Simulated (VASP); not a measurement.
Here is a VASP 6.6.1 calculation.

POSCAR

```
VRu
1.0
    2.9900000000      0.0000000000      0.0000000000
    0.0000000000      2.9900000000      0.0000000000
    0.0000000000      0.0000000000      2.9900000000
Ru V
1 1
Direct
    0.0000000000      0.0000000000      0.0000000000
    0.5000000000      0.5000000000      0.5000000000
```

INCAR.step1

```
SYSTEM = VRu
PREC = Accurate
ENCUT = 520
EDIFF = 1E-7
ISMEAR = -1
SIGMA = 0.05
LREAL = .False.
LASPH = .True.
NELM = 120
ALGO = Normal
ISIF = 2
LWAVE = .False.
LCHARG = .True.
ISPIN = 2
MAGMOM = 1 2
LORBIT = 11
LMAXMIX = 4
GGA = 91
NBANDS = 24
```

The input KPOINTS.step1:

```
Automatic mesh
0
Gamma
  7 7 7
  0 0 0
```

File INCAR.step2:

```
SYSTEM = VRu
PREC = Accurate
ENCUT = 520
EDIFF = 1E-7
ISMEAR = 0
SIGMA = 0.05
LREAL = .False.
LASPH = .True.
NELM = 120
ALGO = Normal
ISIF = 2
LWAVE = .False.
LCHARG = .False.
ISPIN = 2
MAGMOM = 1 2
LORBIT = 11
LMAXMIX = 4
GGA = 91
NBANDS = 24
ICHARG = 11
```

Contents of KPOINTS.step2:

```
path GXMGRX,MR
15
line-mode
reciprocal
 0.0000000000  0.0000000000  0.0000000000  G
 0.0000000000  0.5000000000  0.0000000000  X

 0.0000000000  0.5000000000  0.0000000000  X
 0.5000000000  0.5000000000  0.0000000000  M

 0.5000000000  0.5000000000  0.0000000000  M
 0.0000000000  0.0000000000  0.0000000000  G

 0.0000000000  0.0000000000  0.0000000000  G
 0.5000000000  0.5000000000  0.5000000000  R

 0.5000000000  0.5000000000  0.5000000000  R
 0.0000000000  0.5000000000  0.0000000000  X

 0.5000000000  0.5000000000  0.0000000000  M
 0.5000000000  0.5000000000  0.5000000000  R
```

Potentials or basis: VASP PAW PBE potentials, release 64 (Ru_pv, V_sv).

Launch:

```sh
$ cat potpaw_PBE.64/Ru_pv/POTCAR potpaw_PBE.64/V_sv/POTCAR > POTCAR
$ cp INCAR.step1 INCAR
$ cp KPOINTS.step1 KPOINTS
$ mpirun -np 1 vasp_std > vasp.out
$ cp INCAR.step2 INCAR
$ cp KPOINTS.step2 KPOINTS
$ mpirun -np 1 vasp_std > vasp.out
```

**Question.** Predict the band gap along the path.

**Answer.** None (metal or under the smearing width).

**Question.** Predict the net moment.

**Answer.** 0.00 μB per cell.

Levels at the corners of the path, in eV from the Fermi level:
Spin up:
| point | band 9 | band 10 | band 11 | band 12 | band 13 | band 14 | band 15 | band 16 | band 17 | band 18 |
| --- | --- | --- | --- | --- | --- | --- | --- | --- | --- | --- |
| Γ | -5.70 | -5.70 | -2.11 | -2.11 | -2.11 | 0.66 | 0.66 | 2.23 | 2.23 | 2.23 |
| X | -4.01 | -3.76 | -2.27 | -2.27 | -1.84 | -0.90 | -0.40 | -0.40 | 0.64 | 1.77 |
| X | -4.01 | -3.76 | -2.27 | -2.27 | -1.84 | -0.90 | -0.40 | -0.40 | 0.64 | 1.77 |
| M | -5.43 | -3.79 | -3.79 | 0.23 | 0.34 | 0.87 | 0.92 | 0.92 | 1.52 | 2.71 |
| M | -5.43 | -3.79 | -3.79 | 0.23 | 0.34 | 0.87 | 0.92 | 0.92 | 1.52 | 2.71 |
| Γ | -5.70 | -5.70 | -2.11 | -2.11 | -2.11 | 0.66 | 0.66 | 2.23 | 2.23 | 2.23 |
| Γ | -5.70 | -5.70 | -2.11 | -2.11 | -2.11 | 0.66 | 0.66 | 2.23 | 2.23 | 2.23 |
| R | -4.23 | -4.23 | -2.16 | -2.16 | -2.16 | 0.33 | 0.33 | 1.59 | 1.59 | 9.57 |
| R | -4.23 | -4.23 | -2.16 | -2.16 | -2.16 | 0.33 | 0.33 | 1.59 | 1.59 | 9.57 |
| X | -4.01 | -3.76 | -2.27 | -2.27 | -1.84 | -0.90 | -0.40 | -0.40 | 0.64 | 1.77 |
| M | -5.43 | -3.79 | -3.79 | 0.23 | 0.34 | 0.87 | 0.92 | 0.92 | 1.52 | 2.71 |
| R | -4.23 | -4.23 | -2.16 | -2.16 | -2.16 | 0.33 | 0.33 | 1.59 | 1.59 | 9.57 |
Spin down:
| point | band 11 | band 12 | band 13 | band 14 | band 15 | band 16 |
| --- | --- | --- | --- | --- | --- | --- |
| Γ | -2.11 | -2.11 | -2.11 | 0.66 | 0.66 | 2.23 |
| X | -2.27 | -2.27 | -1.84 | -0.90 | -0.40 | -0.40 |
| X | -2.27 | -2.27 | -1.84 | -0.90 | -0.40 | -0.40 |
| M | -3.79 | 0.23 | 0.34 | 0.87 | 0.92 | 0.92 |
| M | -3.79 | 0.23 | 0.34 | 0.87 | 0.92 | 0.92 |
| Γ | -2.11 | -2.11 | -2.11 | 0.66 | 0.66 | 2.23 |
| Γ | -2.11 | -2.11 | -2.11 | 0.66 | 0.66 | 2.23 |
| R | -2.16 | -2.16 | -2.16 | 0.33 | 0.33 | 1.59 |
| R | -2.16 | -2.16 | -2.16 | 0.33 | 0.33 | 1.59 |
| X | -2.27 | -2.27 | -1.84 | -0.90 | -0.40 | -0.40 |
| M | -3.79 | 0.23 | 0.34 | 0.87 | 0.92 | 0.92 |
| R | -2.16 | -2.16 | -2.16 | 0.33 | 0.33 | 1.59 |

Caveat: the log is that of the step along the path at fixed density, whose energy, stress, charges and moments have no meaning.

The PW91 band structure behind this (2 atoms in its input) took 42 s of wall time on one MPI rank of Intel Xeon 6975P-C (Granite Rapids). The host was shared with other jobs, which can slow a run.
